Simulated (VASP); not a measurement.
Set up this calculation in VASP 6.6.1, as the native input.

```
Task                   : electric field gradients
Functional             : PBE
Potentials or basis    : VASP PAW PBE potentials, release 64 (Sb, B, N)
Cutoff                 : 520 eV
k mesh                 : 3 × 3 × 3
Occupations            : fermi-dirac, width 0.01 eV
Spin                   : no spin polarisation
Dipole correction      : no
Further INCAR settings : LREAL = Auto; ALGO = Fast; EDIFF = 1e-08; NBANDS = 97
```

The structure of B17SbN18 (a cell with a defect) lies in POSCAR:

```
B17SbN18
1.0
    7.4947200000      0.0000000000      0.0000000000
   -3.7473600000      6.4906179144      0.0000000000
    0.0000000000      0.0000000000      6.6357000000
Sb B N
1 17 18
Direct
    0.1111111111      0.2222222222      0.2500000000
    0.1111111111      0.5555555556      0.2500000000
    0.1111111111      0.8888888889      0.2500000000
    0.4444444444      0.2222222222      0.2500000000
    0.4444444444      0.5555555556      0.2500000000
    0.4444444444      0.8888888889      0.2500000000
    0.7777777778      0.2222222222      0.2500000000
    0.7777777778      0.5555555556      0.2500000000
    0.7777777778      0.8888888889      0.2500000000
    0.2222222222      0.1111111111      0.7500000000
    0.2222222222      0.4444444444      0.7500000000
    0.2222222222      0.7777777778      0.7500000000
    0.5555555556      0.1111111111      0.7500000000
    0.5555555556      0.4444444444      0.7500000000
    0.5555555556      0.7777777778      0.7500000000
    0.8888888889      0.1111111111      0.7500000000
    0.8888888889      0.4444444444      0.7500000000
    0.8888888889      0.7777777778      0.7500000000
    0.1111111111      0.2222222222      0.7500000000
    0.1111111111      0.5555555556      0.7500000000
    0.1111111111      0.8888888889      0.7500000000
    0.4444444444      0.2222222222      0.7500000000
    0.4444444444      0.5555555556      0.7500000000
    0.4444444444      0.8888888889      0.7500000000
    0.7777777778      0.2222222222      0.7500000000
    0.7777777778      0.5555555556      0.7500000000
    0.7777777778      0.8888888889      0.7500000000
    0.2222222222      0.1111111111      0.2500000000
    0.2222222222      0.4444444444      0.2500000000
    0.2222222222      0.7777777778      0.2500000000
    0.5555555556      0.1111111111      0.2500000000
    0.5555555556      0.4444444444      0.2500000000
    0.5555555556      0.7777777778      0.2500000000
    0.8888888889      0.1111111111      0.2500000000
    0.8888888889      0.4444444444      0.2500000000
    0.8888888889      0.7777777778      0.2500000000
```

One way to write it, as run:

INCAR

```
  PREC = Accurate
  ENCUT = 520
  EDIFF = 1E-8
  ISMEAR = -1
  SIGMA = 0.01
  LREAL = Auto
  LASPH = T
  NELM = 80
  ALGO = Fast
  ISIF = 2
  LWAVE = F
  LCHARG = F
  GGA = PE
  LEFG = T
  NBANDS = 97
```

KPOINTS

```
Automatic mesh
0
Gamma
  3 3 3
```

Potentials or basis: VASP PAW PBE potentials, release 64 (Sb, B, N).

Command:

```console
$ cat potpaw_PBE.64/Sb/POTCAR potpaw_PBE.64/B/POTCAR potpaw_PBE.64/N/POTCAR > POTCAR
$ mpirun -np 1 vasp_std > vasp.out
```

Results of the run:

| Item | Value |
| --- | --- |
| Pressure | 43.7 GPa |
| Largest force | 48.252 eV/Å |
| Band gap on the k mesh | none (metal or under the smearing width) |

Caveat: the pressure on the cell as given is tens of GPa.

Wall time 7.8 min on 1 thread of Intel(R) Xeon(R) Platinum 8375C CPU @ 2.90GHz (Ice Lake), with other jobs on the host, peak memory 0.46 GiB.
